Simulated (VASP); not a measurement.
# AgBr: lattice, stiffness and zone-centre modes

What lattice, stiffness and vibrations does AgBr have at one level of theory? The starting structure is a measured crystal structure from the Crystallography Open Database. All runs use LDA.

Calculated with VASP 6.6.1; Kohn-Sham DFT with plane waves and PAW; LDA.

The database entry behind the starting cell differs from later determinations by our own check (about 0.6 % short of the room-temperature cell), so it need not match the best structure at ambient conditions.

### 1. Starting point

The structure is cubic, space group Fm-3m (No. 225). The conventional cell has a = 5.740 Å, b = 5.740 Å, c = 5.740 Å, α = 90.00°, β = 90.00°, γ = 90.00°. Nearest to Ag lie 6 Br at 2.87 Å. Nearest to Br lie 6 Ag at 2.87 Å. Farther neighbours and most contacts between anions are not listed.

### 2. Relaxation

This run starts from the cell of an earlier relaxation, which isn't shown; the restart sets up the plane waves anew.

INCAR reads:

```
SYSTEM = AgBr
PREC = Accurate
ENCUT = 500
EDIFF = 1E-07
NELM = 100
ISMEAR = 0
SIGMA = 0.03
LREAL = .FALSE.
ALGO = Normal
GGA = CA
NBANDS = 15
LASPH = .TRUE.
LORBIT = 11
LWAVE = .FALSE.
LCHARG = .FALSE.
KPAR = 4
IBRION = 2
NSW = 50
ISIF = 3
EDIFFG = -0.002
```

POSCAR reads:

```
AgBr
1.0
    0.0000000000      2.7939960481      2.7939960481
    2.7939960481      0.0000000000      2.7939960481
    2.7939960481      2.7939960481      0.0000000000
Ag Br
1 1
Direct
    0.0000000000      0.0000000000      0.0000000000
    0.5000000000      0.5000000000      0.5000000000
```

KPOINTS reads:

```
Automatic mesh
0
Gamma
6 6 6
0 0 0
```

The projector-augmented-wave data sets are Ag and Br (LDA family, release 64).

Command:

```console
> mpirun -np 4 vasp_std
```

The log of the run:

```text
[banner, memory and clock lines left out]
running    4 mpi-ranks, on    1 nodes
 distrk:  each k-point on    1 cores,    4 groups
 distr:  one band on    1 cores,    1 groups

 POSCAR found type information on POSCAR AgBr
 POSCAR found :  2 types and       2 ions
 LDA part: xc-table for (Slater(with rela. corr.)+CA(PZ))
 , standard interpolation
 POSCAR, INCAR and KPOINTS ok, starting setup
 FFT: planning ... GRIDC
 FFT: planning ... GRID_SOFT
 FFT: planning ... GRID
 WAVECAR not read
 entering main loop
       N       E                     dE             d eps       ncg     rms          rms(c)
DAV:   1     0.955844579403E+02    0.95584E+02   -0.82587E+03   488   0.105E+03
DAV:   2    -0.297357700227E+01   -0.98558E+02   -0.92056E+02   557   0.225E+02
DAV:   3    -0.650391061405E+01   -0.35303E+01   -0.35209E+01   564   0.446E+01
DAV:   4    -0.652417633847E+01   -0.20266E-01   -0.20264E-01   571   0.363E+00
DAV:   5    -0.652435751361E+01   -0.18118E-03   -0.18117E-03   599   0.337E-01    0.771E+00
DAV:   6    -0.641738697804E+01    0.10697E+00   -0.22280E-01   543   0.689E+00    0.509E+00
DAV:   7    -0.641124291965E+01    0.61441E-02   -0.41461E-02   550   0.147E+00    0.177E+00
DAV:   8    -0.640998657559E+01    0.12563E-02   -0.24107E-03   564   0.518E-01    0.235E-01
DAV:   9    -0.640988374239E+01    0.10283E-03   -0.35310E-04   592   0.198E-01    0.425E-02
DAV:  10    -0.640988405956E+01   -0.31717E-06   -0.90391E-06   557   0.440E-02    0.132E-02
DAV:  11    -0.640988537432E+01   -0.13148E-05   -0.31010E-06   592   0.136E-02    0.561E-03
DAV:  12    -0.640988518525E+01    0.18908E-06   -0.20363E-07   569   0.512E-03    0.260E-03
DAV:  13    -0.640988517658E+01    0.86666E-08   -0.13592E-07   332   0.251E-03
   1 F= -.64098852E+01 E0= -.64098852E+01  d E =-.640989E+01
 curvature:   0.00 expect dE= 0.000E+00 dE for cont linesearch  0.000E+00
 trial: gam= 0.00000 g(F)=  0.546E-61 g(S)=  0.928E-09 ort = 0.000E+00 (trialstep = 0.100E+01)
 search vector abs. value=  0.103E-08
 reached required accuracy - stopping structural energy minimisation
```

It took 4.6 s on 4 MPI ranks of AMD EPYC 7R43, shared host; peak memory 0.48 GiB; 15 s of CPU time.

The logs omit lines about the potential files and the build; timing stands in the text.

From OUTCAR (step 2):

```text
ion  position               nearest neighbor table
   1  0.000  0.000  0.000-   2 2.79   2 2.79   2 2.79   2 2.79   2 2.79   2 2.79
   2  0.500  0.500  0.500-   1 2.79   1 2.79   1 2.79   1 2.79   1 2.79   1 2.79

  LATTYP: Found a face centered cubic cell.
 ALAT       =     5.5879920962

 Subroutine GETGRP returns: Found 48 space group operations
 (whereof 48 operations were pure point group operations)

The static configuration has the point symmetry O_h .

 Found     16 irreducible k-points:

   k-points           NKPTS =     16   k-points in BZ     NKDIM =     16   number of bands    NBANDS=     15

   dimension x,y,z NGX =    30 NGY =   30 NGZ =   30
   dimension x,y,z NGXF=    60 NGYF=   60 NGZF=   60

   ENCUT  =  500.0 eV  36.75 Ry    6.06 a.u.   7.20  7.20  7.20*2*pi/ulx,y,z

   NELECT =      18.0000    total number of electrons

 k-points in reciprocal lattice and weights: Automatic mesh
   0.00000000  0.00000000  0.00000000       0.005
   0.16666667  0.00000000  0.00000000       0.037
   0.33333333  0.00000000  0.00000000       0.037
   0.50000000  0.00000000  0.00000000       0.019
   0.16666667  0.16666667  0.00000000       0.028
   0.33333333  0.16666667  0.00000000       0.111
   0.50000000  0.16666667  0.00000000       0.111
  -0.33333333  0.16666667  0.00000000       0.111
  -0.16666667  0.16666667  0.00000000       0.056
[...]
-0.33333333  0.33333333  0.16666667       0.111
  -0.33333333  0.50000000  0.16666667       0.056

 average (electrostatic) potential at core
       1 -73.3388       2 -67.2580

 E-fermi :   4.7150

 k-point     1 :       0.0000    0.0000    0.0000
  band No.  band energies     occupation
    ...
      5       1.3067      2.00000
      6       1.3067      2.00000
      7       2.3238      2.00000
      8       2.3238      2.00000
      9       2.3238      2.00000
     10       4.9700      0.00000
     11      14.3707      0.00000
     12      14.3707      0.00000
     13      14.3707      0.00000
     14      15.2459      0.00000
    ...

 k-point     2 :       0.1667    0.0000    0.0000
  band No.  band energies     occupation
    ...
      5       1.3960      2.00000
      6       1.3960      2.00000
      7       1.8589      2.00000
      8       3.1171      2.00000
      9       3.1171      2.00000
     10       6.4141      0.00000
     11      12.3643      0.00000
     12      13.5620      0.00000
     13      13.5620      0.00000
     14      15.4940      0.00000
    ...

 k-point     3 :       0.3333    0.0000    0.0000
  band No.  band energies     occupation
    ...
      5       1.5886      2.00000
      6       1.5886      2.00000
      7       1.9629      2.00000
      8       4.1118      2.00000
      9       4.1118      2.00000
     10       7.8164      0.00000
     11      11.2211      0.00000
     12      11.7399      0.00000
     13      11.7399      0.00000
     14      15.8155      0.00000
    ...

  Total        0.0001132      0.0001132      0.0001132     -0.0000000     -0.0000000      0.0000000
  in kB        0.0041582      0.0041582      0.0041582     -0.0000000     -0.0000000      0.0000000
  external PRESSURE =       0.0041582 kB  Pullay stress =       0.0000000 kB

  energy-cutoff  :      500.00
  volume of cell :       43.62
      direct lattice vectors                 reciprocal lattice vectors
     0.000000000  2.793996048  2.793996048    -0.178955156  0.178955156  0.178955156
     2.793996048  0.000000000  2.793996048     0.178955156 -0.178955156  0.178955156
     2.793996048  2.793996048  0.000000000     0.178955156  0.178955156 -0.178955156

 POSITION                                       TOTAL-FORCE (eV/Angst)
 -----------------------------------------------------------------------------------
      0.00000      0.00000      0.00000        -0.000000      0.000000      0.000000
      2.79400      2.79400      2.79400         0.000000     -0.000000      0.000000
 -----------------------------------------------------------------------------------
    total drift:                               -0.000000      0.000000      0.000000

  FREE ENERGIE OF THE ION-ELECTRON SYSTEM (eV)
  ---------------------------------------------------
  free  energy   TOTEN  =        -6.4098851766 eV

  energy  without entropy=       -6.4098851766  energy(sigma->0) =       -6.40988518

 reached required accuracy - stopping structural energy minimisation

 total charge
# of ion       s       p       d       tot
------------------------------------------
    1        0.263   0.192   9.332   9.787
    2        1.619   3.184   0.037   4.840
--------------------------------------------------
tot          1.882   3.376   9.369  14.626

[... 3 further parts left out ...]
```

The run keeps the 48 symmetry operations of its start, so it cannot find a distortion of lower symmetry.

The relaxed cell holds 21.811 Å³ an atom, with a = 5.588 Å (-2.7 % against the database cell). Pressures at 0.985 and 1.015 times this volume, from two more relaxations that aren't shown, give a bulk modulus of 63.4 GPa.

### 3. Elastic constants

INCAR reads:

```
SYSTEM = AgBr
PREC = Accurate
ENCUT = 700
EDIFF = 1E-08
NELM = 100
ISMEAR = 0
SIGMA = 0.03
LREAL = .FALSE.
ALGO = Normal
GGA = CA
NBANDS = 15
LASPH = .TRUE.
LORBIT = 11
LWAVE = .FALSE.
LCHARG = .FALSE.
KPAR = 4
IBRION = 6
NFREE = 2
POTIM = 0.015
ISIF = 3
NSW = 1
```

POSCAR is that of step 2.

KPOINTS reads:

```
Automatic mesh
0
Gamma
8 8 8
0 0 0
```

Command:

```console
> mpirun -np 4 vasp_std
```

The log of the run:

```text
[... set-up lines as in an earlier step ...]
 entering main loop
       N       E                     dE             d eps       ncg     rms          rms(c)
DAV:   1     0.118877915141E+03    0.11888E+03   -0.10047E+04   870   0.137E+03
DAV:   2    -0.194379998775E+01   -0.12082E+03   -0.11229E+03  1066   0.267E+02
DAV:   3    -0.649798450168E+01   -0.45542E+01   -0.45414E+01  1031   0.522E+01
DAV:   4    -0.652596629991E+01   -0.27982E-01   -0.27980E-01  1094   0.437E+00
[...]
DAV:  12    -0.641197441606E+01    0.20062E-06   -0.21142E-07  1053   0.528E-03    0.292E-03
DAV:  13    -0.641197440422E+01    0.11848E-07   -0.15890E-07  1038   0.275E-03    0.945E-04
DAV:  14    -0.641197440396E+01    0.25261E-09   -0.23545E-09   631   0.443E-04
   1 F= -.64119744E+01 E0= -.64119744E+01  d E =-.134825E-13
[... from here on, the cycles between the ionic steps are left out ...]
   2 F= -.64091507E+01 E0= -.64091507E+01  d E =-.112357E-12
   3 F= -.64088802E+01 E0= -.64088802E+01  d E =-.382867E-16
   4 F= -.64091507E+01 E0= -.64091507E+01  d E =-.112677E-12
   5 F= -.64088802E+01 E0= -.64088802E+01  d E =-.382790E-16
   6 F= -.64091507E+01 E0= -.64091507E+01  d E =-.112633E-12
   7 F= -.64088802E+01 E0= -.64088802E+01  d E =-.383109E-16
   8 F= -.64117482E+01 E0= -.64117482E+01  d E =-.887790E-13
   9 F= -.64117481E+01 E0= -.64117481E+01  d E =-.121596E-13
  10 F= -.64117482E+01 E0= -.64117482E+01  d E =-.343348E-12
  11 F= -.64117481E+01 E0= -.64117481E+01  d E =-.899292E-14
  12 F= -.64117482E+01 E0= -.64117482E+01  d E =-.343679E-12
  13 F= -.64117481E+01 E0= -.64117481E+01  d E =-.934240E-14
  14 F= -.64117959E+01 E0= -.64117959E+01  d E =-.130055E-13
  15 F= -.64117959E+01 E0= -.64117959E+01  d E =-.129995E-13
  16 F= -.64117962E+01 E0= -.64117962E+01  d E =-.130068E-13
  17 F= -.64117962E+01 E0= -.64117962E+01  d E =-.130047E-13
 Finite differences progress:
  Degree of freedom:   8/  8
  Displacement:        2/  2
  Total:              16/ 16
```

The job ended after 5.9 min (4 MPI ranks; peak memory 1.4 GiB; 24 min of CPU time).

From OUTCAR (step 3):

```text
  Total       -0.0009646     -0.0051512     -0.0051512      0.0000000      0.0000000     -0.0000000
  in kB       -0.0354273     -0.1891966     -0.1891966      0.0000000      0.0000000     -0.0000000
  external PRESSURE =      -0.1379401 kB  Pullay stress =       0.0000000 kB

 POSITION                                       TOTAL-FORCE (eV/Angst)
 -----------------------------------------------------------------------------------
      0.00000      0.00000      0.00000        -0.023767      0.000000      0.000000
      2.77900      2.79400      2.79400         0.023767      0.000000      0.000000
 -----------------------------------------------------------------------------------
    total drift:                                0.000041     -0.000000     -0.000000

  FREE ENERGIE OF THE ION-ELECTRON SYSTEM (eV)
  ---------------------------------------------------
  free  energy   TOTEN  =        -6.4117962417 eV

  energy  without entropy=       -6.4117962417  energy(sigma->0) =       -6.41179624

[... 3 further parts left out ...]
[key lines of the parts left out:]
E-fermi :   4.6984
```

The last energy, forces and stress in OUTCAR belong to the last displaced cell, not to that of POSCAR.

The elastic tensor has C11 = 96.8, C12 = 46.6, C44 = 7.6 GPa; its Hill averages are a bulk modulus of 63.3 and a shear modulus of 12.6 GPa.

### 4. Modes of the relaxed cell

INCAR reads:

```
SYSTEM = AgBr
PREC = Accurate
ENCUT = 500
EDIFF = 1E-08
NELM = 100
ISMEAR = 0
SIGMA = 0.03
LREAL = .FALSE.
ALGO = Normal
GGA = CA
NBANDS = 15
LASPH = .TRUE.
LORBIT = 11
LWAVE = .FALSE.
LCHARG = .FALSE.
KPAR = 4
IBRION = 8
LEPSILON = .TRUE.
LPEAD = .TRUE.
ISIF = 2
```

POSCAR is that of step 3.

KPOINTS reads:

```
Automatic mesh
0
Gamma
14 14 14
0 0 0
```

Command:

```console
> mpirun -np 4 vasp_std
```

The log of the run:

```text
[... set-up lines as in an earlier step ...]
 entering main loop
       N       E                     dE             d eps       ncg     rms          rms(c)
DAV:   1     0.956772632716E+02    0.95677E+02   -0.83395E+03  3176   0.104E+03
DAV:   2    -0.314948542084E+01   -0.98827E+02   -0.91849E+02  3827   0.224E+02
DAV:   3    -0.650738950702E+01   -0.33579E+01   -0.33503E+01  3743   0.434E+01
DAV:   4    -0.652639243302E+01   -0.19003E-01   -0.19002E-01  3904   0.349E+00
[...]
DAV:  12    -0.641243158200E+01    0.20264E-06   -0.22071E-07  3793   0.541E-03    0.273E-03
DAV:  13    -0.641243157248E+01    0.95208E-08   -0.16335E-07  3841   0.277E-03    0.100E-03
DAV:  14    -0.641243157196E+01    0.52046E-09   -0.23187E-09  2134   0.411E-04
   1 F= -.64124316E+01 E0= -.64124316E+01  d E =-.888778E-11
 Linear response reoptimize wavefunctions to high precision
DAV:   1    -0.641243157155E+01    0.40814E-09   -0.87062E-10  2666   0.213E-04
DAV:   2    -0.641243157156E+01   -0.15461E-10   -0.84783E-11  2008   0.705E-05
 Linear response to external field (no local field effect), progress :
[...]
RMM:  10    -0.302924356039E+00    0.72776E-08    0.28673E-10 11110   0.111E-05    0.822E-07
 first order change of Fermi-energy  -0.33836E-03
 force on displaced ion       1 direction 1 :  -1.584   0.000   0.000
 Born effective charge ion    1 direction 1 :   1.497   0.000   0.000
 Linear response progress:
  Degree of freedom:   2/  2
       N       E                     dE             d eps       ncg     rms          rms(c)
RMM:   1    -0.135462477612E+00   -0.13546E+00    0.83039E-02 16662   0.193E+00
RMM:   2    -0.134141843955E+00    0.13206E-02   -0.17537E-03 11357   0.285E-01    0.610E-02
RMM:   3    -0.134242000116E+00   -0.10016E-03   -0.35331E-05 11932   0.382E-02    0.313E-02
RMM:   4    -0.134362897095E+00   -0.12090E-03   -0.14326E-05 12046   0.231E-02    0.418E-03
[...]
RMM:   9    -0.134378373457E+00    0.52811E-06   -0.31992E-09 12414   0.358E-05    0.127E-05
RMM:  10    -0.134378404245E+00   -0.30788E-07   -0.34642E-08 12619   0.145E-05    0.293E-06
RMM:  11    -0.134378413914E+00   -0.96690E-08   -0.21400E-08 11091   0.799E-06    0.308E-07
 first order change of Fermi-energy   0.13471E-02
 force on displaced ion       2 direction 1 :  -1.595   0.000   0.000
 Born effective charge ion    2 direction 1 :  -1.498   0.000   0.000
 Born effective charges drift removed
 Linear response finished
```

The job ended after 7.1 min (4 MPI ranks; peak memory 2.6 GiB).

From OUTCAR (step 4):

```text
  Total       -0.0106592     -0.0106592     -0.0106592      0.0000000      0.0000000     -0.0000000
  in kB       -0.3914958     -0.3914958     -0.3914958      0.0000000      0.0000000     -0.0000000
  external PRESSURE =      -0.3914958 kB  Pullay stress =       0.0000000 kB

 POSITION                                       TOTAL-FORCE (eV/Angst)
 -----------------------------------------------------------------------------------
      0.00000      0.00000      0.00000         0.000000     -0.000000     -0.000000
      2.79400      2.79400      2.79400         0.000000      0.000000      0.000000
 -----------------------------------------------------------------------------------
    total drift:                               -0.000000      0.000000      0.000000

 MACROSCOPIC STATIC DIELECTRIC TENSOR (including local field effects in DFT)
 ------------------------------------------------------
           6.819110     0.000000    -0.000000
           0.000000     6.819110    -0.000000
           0.000000     0.000000     6.819110
 ------------------------------------------------------

 MACROSCOPIC STATIC DIELECTRIC TENSOR IONIC CONTRIBUTION
 ------------------------------------------------------
           5.852388     0.000000     0.000000
           0.000000     5.852388     0.000000
           0.000000     0.000000     5.852388
 ------------------------------------------------------

[... 1 part as in an earlier step ...]

[... 1 further part left out ...]
```

The zone-centre modes at 21.811 Å³ an atom are T1u 97.1 cm⁻¹.

### 5. Modes at 0.97 of that volume

Shape and positions were first relaxed at this volume, in a run that isn't shown.

INCAR is that of step 4.

POSCAR reads:

```
AgBr
1.0
    0.0000000000      2.7657719361      2.7657719361
    2.7657719361      0.0000000000      2.7657719361
    2.7657719361      2.7657719361      0.0000000000
Ag Br
1 1
Direct
    0.0000000000      0.0000000000      0.0000000000
    0.5000000000      0.5000000000      0.5000000000
```

KPOINTS is that of step 4.

Command:

```console
> mpirun -np 4 vasp_std
```

The log of the run:

```text
[... set-up lines as in an earlier step ...]
 entering main loop
       N       E                     dE             d eps       ncg     rms          rms(c)
DAV:   1     0.953496974437E+02    0.95350E+02   -0.84249E+03  3192   0.105E+03
DAV:   2    -0.318368748470E+01   -0.98533E+02   -0.92205E+02  3820   0.227E+02
DAV:   3    -0.650170953349E+01   -0.33180E+01   -0.33104E+01  3631   0.435E+01
DAV:   4    -0.651994406986E+01   -0.18235E-01   -0.18233E-01  3995   0.350E+00
[...]
DAV:  12    -0.640431279541E+01    0.17197E-06   -0.17083E-07  3715   0.488E-03    0.324E-03
DAV:  13    -0.640431278204E+01    0.13367E-07   -0.18362E-07  3806   0.314E-03    0.123E-03
DAV:  14    -0.640431277997E+01    0.20721E-08   -0.54440E-09  2232   0.595E-04
   1 F= -.64043128E+01 E0= -.64043128E+01  d E =-.102269E-19
 Linear response reoptimize wavefunctions to high precision
DAV:   1    -0.640431277964E+01    0.32719E-09   -0.16716E-09  2729   0.258E-04
DAV:   2    -0.640431277964E+01   -0.18190E-11   -0.66655E-11  1973   0.628E-05
 Linear response to external field (no local field effect), progress :
[...]
RMM:  11    -0.302560643139E+00    0.80930E-08   -0.14509E-09  9898   0.692E-06    0.133E-07
 first order change of Fermi-energy  -0.70132E-03
 force on displaced ion       1 direction 1 :  -1.984   0.000   0.000
 Born effective charge ion    1 direction 1 :   1.483   0.000   0.000
 Linear response progress:
  Degree of freedom:   2/  2
       N       E                     dE             d eps       ncg     rms          rms(c)
RMM:   1    -0.135100312852E+00   -0.13510E+00    0.83329E-02 16728   0.194E+00
RMM:   2    -0.133673032131E+00    0.14273E-02   -0.17854E-03 11371   0.289E-01    0.636E-02
RMM:   3    -0.133777855609E+00   -0.10482E-03   -0.35833E-05 11944   0.386E-02    0.328E-02
RMM:   4    -0.133905492519E+00   -0.12764E-03   -0.14684E-05 12032   0.235E-02    0.431E-03
[...]
RMM:   9    -0.133921704752E+00    0.54474E-06    0.13893E-08 12452   0.329E-05    0.134E-05
RMM:  10    -0.133921737018E+00   -0.32266E-07   -0.23372E-08 12605   0.116E-05    0.314E-06
RMM:  11    -0.133921746753E+00   -0.97342E-08   -0.13706E-08 11085   0.494E-06    0.395E-07
 first order change of Fermi-energy   0.16904E-02
 force on displaced ion       2 direction 1 :  -1.966   0.000   0.000
 Born effective charge ion    2 direction 1 :  -1.484   0.000   0.000
 Born effective charges drift removed
 Linear response finished
```

It took 6.7 min on 4 MPI ranks; peak memory 2.5 GiB; 26 min of CPU time.

(Part 1 of 2 ends here.)

[Lines on the potential files, build, host, timing and source positions are cut from VASP's logs without a mark.]

[Logs are printed without paths, hosts, clocks, repeated set-up lines and the standing remarks that a program may print on its own settings, such as how far it seeks lower states.]

[Hosts, paths, dates, database ids (printed as entryN), source tags and the programs' standing remarks are cut or masked in the printed files.]
